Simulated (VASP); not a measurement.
# Gd2CCl2 (P-3m1) in VASP: single point with LDA

Aim: the single point of Gd2CCl2 with LDA.

Everything below comes from runs of VASP 6.6.1. Logs are shortened: lines on timing, memory, paths and dates and some standing lists are left out, and cuts for length are marked.

## Step 1: The cell of the first run

It takes space group P-3m1 (No. 164, trigonal). Conventional cell: a = 3.496 Å, b = 3.496 Å, c = 8.221 Å, α = 90.00°, β = 90.00°, γ = 120.00°. Gd (site symmetry 3m) has 3 C at 2.42 Å and 3 Cl at 2.62 Å within 3.2 Å. C (site symmetry -3m) has 6 Gd at 2.42 Å within 3.2 Å. Within 3.7 Å of Cl (site symmetry 3m) lie 3 Gd at 2.62 Å and 9 Cl at 2.98 to 3.50 Å and 3 C at 3.63 Å.

## Step 2: Single point, LDA, collinear spin, ferromagnetic start

INCAR

```
ALGO = Normal
EDIFF = 1E-6
ENCUT = 520
GGA = CA
ISIF = 2
ISMEAR = -1
ISPIN = 2
LASPH = T
LCHARG = T
LELF = T
LMAXMIX = 6
LORBIT = 11
LREAL = F
LVHAR = T
LWAVE = F
MAGMOM = 7 7 0 0 0
NBANDS = 39
NELM = 150
PREC = Accurate
SIGMA = 0.05
```

KPOINTS

```
k-points
0
Gamma
  10 10 4
```

POSCAR

```
Gd2CCl2
1.0
    3.4960355460      0.0000000000      0.0000000000
   -1.7480177730      3.0276555954      0.0000000000
    0.0000000000      0.0000000000      8.2206520070
Gd C Cl
2 1 2
Direct
    0.3333333333      0.6666666667      0.3374798001
    0.6666666667      0.3333333333      0.6625201999
    0.0000000000      0.0000000000      0.5000000000
    0.3333333333      0.6666666667      0.8665557146
    0.6666666667      0.3333333333      0.1334442854
```

Potentials or basis: VASP PAW PBE potentials, release 64 (Gd, C, Cl).

Command:

```bash
> cat potpaw_PBE.64/Gd/POTCAR potpaw_PBE.64/C/POTCAR potpaw_PBE.64/Cl/POTCAR > POTCAR
> mpirun -np 1 vasp_std > vasp.out
```

OUTCAR:

```text
EDIFF = 1E-6
   ENCUT = 520
   GGA = CA
   ISIF = 2
   ISMEAR = -1
   ISPIN = 2
   LASPH = T
   LORBIT = 11
   LREAL = F
   NELM = 150
   PREC = Accurate

 ion  position               nearest neighbor table
   1  0.333  0.667  0.337-   3 2.42   3 2.42   3 2.42   5 2.62   5 2.62   5 2.62   2 3.35   2 3.35
                             2 3.35
   2  0.667  0.333  0.663-   3 2.42   3 2.42   3 2.42   4 2.62   4 2.62   4 2.62   1 3.35   1 3.35
                             1 3.35
   3  0.000  0.000  0.500-   1 2.42   2 2.42   2 2.42   1 2.42   2 2.42   1 2.42
   4  0.333  0.667  0.867-   2 2.62   2 2.62   2 2.62
   5  0.667  0.333  0.133-   1 2.62   1 2.62   1 2.62

  LATTYP: Found a hexagonal cell.
 ALAT       =     3.4960355460
 C/A-ratio  =     2.3514211737

  Lattice vectors:

 A1 = (   3.4960355460,   0.0000000000,   0.0000000000)
 A2 = (  -1.7480177730,   3.0276555954,   0.0000000000)
 A3 = (   0.0000000000,   0.0000000000,   8.2206520070)

Analysis of symmetry for initial positions (statically):
=====================================================================
 Subroutine PRICEL returns:
 Original cell was already a primitive cell.

 Routine SETGRP: Setting up the symmetry group for a
 hexagonal supercell.

 Subroutine GETGRP returns: Found 12 space group operations
 (whereof 12 operations were pure point group operations)
 out of a pool of 24 trial point group operations.

The static configuration has the point symmetry D_3d.

Analysis of symmetry for dynamics (positions and initial velocities):
=====================================================================
 Subroutine PRICEL returns:
 Original cell was already a primitive cell.

 Routine SETGRP: Setting up the symmetry group for a
 hexagonal supercell.

 Subroutine GETGRP returns: Found 12 space group operations
 (whereof 12 operations were pure point group operations)
 out of a pool of 24 trial point group operations.

The dynamic configuration has the point symmetry D_3d.

Analysis of structural, dynamic, and magnetic symmetry:
=====================================================================
 Subroutine PRICEL returns:
 Original cell was already a primitive cell.

 Routine SETGRP: Setting up the symmetry group for a
 hexagonal supercell.

 Subroutine GETGRP returns: Found 12 space group operations
 (whereof 12 operations were pure point group operations)
 out of a pool of 24 trial point group operations.

The overall configuration has the point symmetry D_3d.

 Subroutine INISYM returns: Found 12 space group operations
 (whereof 12 operations are pure point group operations),
 and found     1 'primitive' translations

----------------------------------------------------------------------------------------

                                     Primitive cell

  volume of cell :      87.0139

  direct lattice vectors                    reciprocal lattice vectors
     3.496035546  0.000000000  0.000000000     0.286038282  0.165144279  0.000000000
    -1.748017773  3.027655595  0.000000000     0.000000000  0.330288558  0.000000000
     0.000000000  0.000000000  8.220652007     0.000000000  0.000000000  0.121644852

  length of vectors
     3.496035546  3.496035546  8.220652007     0.330288558  0.330288558  0.121644852

  position of ions in fractional coordinates (direct lattice)
     0.333333333  0.666666667  0.337479800
     0.666666667  0.333333333  0.662520200
     0.000000000  0.000000000  0.500000000
     0.333333333  0.666666667  0.866555715
     0.666666667  0.333333333  0.133444285

  ion indices of the primitive-cell ions
   primitive index   ion index
                 1           1
                 2           2
                 3           3
                 4           4
                 5           5

----------------------------------------------------------------------------------------

 KPOINTS: k-points

Automatic generation of k-mesh.
 Grid dimensions read from file:
 generate k-points for:   10   10    4

 Generating k-lattice:

  Cartesian coordinates                     Fractional coordinates (reciprocal lattice)
     0.028603828  0.016514428  0.000000000     0.100000000  0.000000000  0.000000000
     0.000000000  0.033028856  0.000000000     0.000000000  0.100000000  0.000000000
     0.000000000  0.000000000  0.030411213     0.000000000  0.000000000  0.250000000

  Length of vectors
     0.033028856  0.033028856  0.030411213

  Shift w.r.t. Gamma in fractional coordinates (k-lattice)
     0.000000000  0.000000000  0.000000000

 Subroutine IBZKPT returns following result:
 ===========================================

 Found     50 irreducible k-points:

 Following reciprocal coordinates:
            Coordinates               Weight
  0.000000  0.000000  0.000000      1.000000
  0.100000 -0.000000  0.000000      6.000000
  0.200000 -0.000000  0.000000      6.000000
  0.300000  0.000000  0.000000      6.000000
  0.400000 -0.000000  0.000000      6.000000
  0.500000  0.000000  0.000000      3.000000
[... 16 lines left out ...]
  0.000000  0.400000  0.250000      6.000000
  0.500000  0.000000  0.250000      6.000000
 [... further k-points ...]
   k-points           NKPTS =     50   k-points in BZ     NKDIM =     50   number of bands    NBANDS=     39
   number of dos      NEDOS =    301   number of ions     NIONS =      5
   total plane-waves  NPLWV =  50176
   dimension x,y,z NGX =    28 NGY =   28 NGZ =   64
   dimension x,y,z NGXF=    56 NGYF=   56 NGZF=  128
   ions per type =               2   1   2
   NGX,Y,Z   is equivalent  to a cutoff of  13.31, 13.31, 12.94 a.u.
   NGXF,Y,Z  is equivalent  to a cutoff of  26.63, 26.63, 25.89 a.u.
 SYSTEM =  unknown system
   PREC   = accura    normal or accurate (medium, high low for compatibility)
   ISTART =      0    job   : 0-new  1-cont  2-samecut
   ICHARG =      2    charge: 1-file 2-atom 10-const
   ISPIN  =      2    spin polarized calculation?
   LNONCOLLINEAR =      F non collinear calculations
   LSORBIT =      F    spin-orbit coupling
   LASPH  =      T    aspherical Exc in radial PAW
   ENCUT  =  520.0 eV  38.22 Ry    6.18 a.u.   6.50  6.50 15.28*2*pi/ulx,y,z
   NELM   =    150;   NELMIN=  2; NELMDL= -5     # of ELM steps
   EDIFF  = 0.1E-05   stopping-criterion for ELM
   LREAL  =      F    real-space projection
   EDIFFG = 0.1E-04   stopping-criterion for IOM
   NSW    =      0    number of steps for IOM
   IBRION =     -1    ionic relax: 0-MD 1-quasi-New 2-CG
   NFREE  =      0    steps in history (QN), initial steepest desc. (CG)
   ISIF   =      2    stress and relaxation
   ISYM   =      2    0-nonsym 1-usesym 2-fastsym
   POTIM  = 0.5000    time-step for ionic-motion
   TEBEG  =    0.0;   TEEND  =   0.0 temperature during run
   PSTRESS=    0.0 pullay stress
   NELECT =      54.0000    total number of electrons
   NUPDOWN=      -1.0000    fix difference up-down
   EMIN   =  10.00;   EMAX   =-10.00  energy-range for DOS
   EFERMI =   0.00;   METHOD = LEGACY
   ISMEAR =    -1;   SIGMA  =   0.05  broadening in eV -4-tet -1-fermi 0-gaus
   EFERMI_NEDOS =   21; number of points for ismear=-14 and -15
   IALGO  =     38    algorithm
   IMIX   =      4    mixing-type and parameters
     AMIX     =   0.40;   BMIX     =  1.00
     AMIX_MAG =   1.60;   BMIX_MAG =  1.00
  volume/ion in A,a.u.               =      17.40       117.44
  Fermi-wavevector in a.u.,A,eV,Ry     =   1.396400  2.638814 26.530455  1.949933
  Thomas-Fermi vector in A             =   2.519758
   LORBIT       =     11    0 simple, 1 ext, 2 COOP (PROOUT), +10 PAW based schemes
   GGA     = CA    functional components
   LHFCALC =     F    Hartree Fock is set to
   AEXX    =    0.0000 exact exchange contribution
   IVDW    =     0    specifies the selected vdW correction
   LEPSILON=     F    determine dielectric tensor
   LRPA    =     F    only Hartree local field effects (RPA)
 spin polarized calculation
  energy-cutoff  :      520.00
  volume of cell :       87.01
 maximum number of plane-waves:      2371
 NGX is ok and might be reduce to    28
   NGX = 13   NGY = 13   NGZ = 31

 number of electron      53.9999999 magnetization      14.0003176

 Free energy of the ion-electron system (eV)
  ---------------------------------------------------
  ext. energy  EPLUGINS =         0.00000000
  ---------------------------------------------------
  free energy    TOTEN  =       -44.84991870 eV

  energy without entropy =      -44.84443848  energy(sigma->0) =      -44.84717859

 E-fermi :   4.5493     XC(G=0): -11.4841

 val. band max:        4.5271368669   @ k =   0.5000   0.0000   0.2500
 cond. band min:       4.5578718536   @ k =   0.0000   0.0000   0.0000
 fundamental gap:      0.0307349866
 Fermi energy:         4.5492528174

 spin component 1

 k-point     1 :       0.0000    0.0000    0.0000
  band No.  band energies     occupation
      1     -38.6762      1.00000
      2     -38.5889      1.00000
      3     -17.0877      1.00000
      4     -16.3321      1.00000
      5     -16.0078      1.00000
      6     -16.0078      1.00000
[... 31 lines left out ...]
     38       8.1335      0.00000
     39       9.2454      0.00000
[... 964 lines left out ...]
     38      10.6178      0.00000
     39      10.7796      0.00000

 [... further k-points ...]

 spin component 2

 k-point     1 :       0.0000    0.0000    0.0000
  band No.  band energies     occupation
      1     -35.8787      1.00000
      2     -35.7698      1.00000
      3     -15.4039      1.00000
      4     -14.5191      1.00000
      5     -13.9159      1.00000
      6     -13.9159      1.00000
[... 31 lines left out ...]
     38       8.9284      0.00000
     39       9.8802      0.00000
[... 964 lines left out ...]
     38      11.2478      0.00000
     39      11.7101      0.00000

 [... further k-points ...]
[... 5 lines left out ...]
  --------------------------------------------------------------------------------------
  -------------------------------------------------------------------------------------
  Total        9.4383892      9.4383892      9.4338855      0.0000000      0.0000000      0.0000000
  in kB      173.7880413    173.7880413    173.7051157      0.0000000      0.0000000      0.0000000
  external PRESSURE =     173.7603994 kB  Pullay stress =       0.0000000 kB

 VOLUME and BASIS-vectors are now :
 -----------------------------------------------------------------------------
  energy-cutoff  :      520.00
  volume of cell :       87.01
      direct lattice vectors                 reciprocal lattice vectors
     3.496035546  0.000000000  0.000000000     0.286038282  0.165144279  0.000000000
    -1.748017773  3.027655595  0.000000000     0.000000000  0.330288558  0.000000000
     0.000000000  0.000000000  8.220652007     0.000000000  0.000000000  0.121644852

 POSITION                                       TOTAL-FORCE (eV/Angst)
 -----------------------------------------------------------------------------------
     -0.00000      2.01844      2.77430        -0.000000     -0.000000     -0.013530
      1.74802      1.00922      5.44635        -0.000000      0.000000      0.013530
      0.00000      0.00000      4.11033         0.000000      0.000000      0.000000
     -0.00000      2.01844      7.12365         0.000000      0.000000      0.044659
      1.74802      1.00922      1.09700        -0.000000      0.000000     -0.044659
 -----------------------------------------------------------------------------------
    total drift:                                0.000000     -0.000000     -0.000000

  FREE ENERGIE OF THE ION-ELECTRON SYSTEM (eV)
  ---------------------------------------------------
  free  energy   TOTEN  =       -44.8499186957 eV

  energy  without entropy=      -44.8444384795  energy(sigma->0) =      -44.84717859

 total charge

# of ion       s       p       d       f       tot
--------------------------------------------------
    1        2.043   5.642   0.650   7.010  15.345
    2        2.043   5.642   0.650   7.010  15.345
    3        0.876   1.477   0.000   0.000   2.353
    4        1.593   3.544   0.000   0.000   5.138
    5        1.593   3.544   0.000   0.000   5.138
--------------------------------------------------
tot          8.148  19.850   1.301  14.019  43.318

 magnetization (x)

# of ion       s       p       d       f       tot
--------------------------------------------------
    1       -0.002  -0.055   0.092   6.758   6.793
    2       -0.002  -0.055   0.092   6.758   6.793
    3       -0.012  -0.076   0.000   0.000  -0.089
    4       -0.001  -0.008   0.000   0.000  -0.009
    5       -0.001  -0.008   0.000   0.000  -0.009
--------------------------------------------------
tot         -0.017  -0.203   0.184  13.516  13.479
```

It took 34 min on 1 thread of Intel Xeon 8259CL, shared host; peak memory 0.4 GiB.

Results:

* Free energy: -44.8499 eV
* Pressure: 17.4 GPa
* Largest force: 0.045 eV/Å
* Band gap on the k mesh: zero (filled and empty bands overlap)
* Net moment: 14.00 μB per cell
* Site moments: Gd +6.79; C -0.09; Cl -0.01 μB
* Valence electrons inside the program's atomic spheres: Gd 15.35; C 2.35; Cl 5.14

Forces in eV/Å, atoms in the order of the input:
```
Gd   0.000  0.000 -0.014
Gd   0.000  0.000  0.014
C    0.000  0.000  0.000
Cl   0.000  0.000  0.045
Cl   0.000  0.000 -0.045
```

Caveat: the cell stands under pressure; the PAW data sets were made with another functional, which shifts forces and pressure a little; spin-orbit coupling is left out, which moves the levels of the heavy elements; semilocal functionals describe open f shells poorly, which spoils levels, moments and volumes. The state reached can hang on the start; a lower one may exist.

The gap in the log of VASP goes by the Fermi energy; the results here count the filled bands.